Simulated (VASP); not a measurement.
A run of VASP 6.6.1:

The input INCAR:

```
ALGO = Normal
EDIFF = 1E-7
ENCUT = 520
GGA = PE
ISIF = 2
ISMEAR = 0
LASPH = T
LCHARG = F
LREAL = F
LWAVE = F
NBANDS = 15
NELM = 100
PREC = Accurate
SIGMA = 0.01
```

Contents of KPOINTS:

```
k-points
0
Gamma
  4 4 4
```

POSCAR

```
CSO
1.0
    3.2939900000      1.9017900000      2.0235200000
   -3.2939900000      1.9017900000      2.0235200000
    0.0000000000     -3.8035700000      2.0235200000
C S O
1 1 1
Direct
    0.7977000000      0.7977000000      0.7977000000
    0.5410000000      0.5410000000      0.5410000000
    0.9914900000      0.9914900000      0.9914900000
```

Potentials or basis: VASP PAW PBE potentials, release 64 (C, S, O).

Launch:

```bash
$ cat potpaw_PBE.64/C/POTCAR potpaw_PBE.64/S/POTCAR potpaw_PBE.64/O/POTCAR > POTCAR
$ mpirun -np 1 vasp_std > vasp.out
```

Hardware: 1 thread of Intel(R) Xeon(R) Platinum 8488C (Sapphire Rapids) (shared host).

Problem. How long does it take, and how much memory?

Solution. Run time: 7.3 s on 1 thread of Intel(R) Xeon(R) Platinum 8488C (Sapphire Rapids) (shared host), peak memory 0.17 GiB. Counts: scf iterations 15, k points 13.
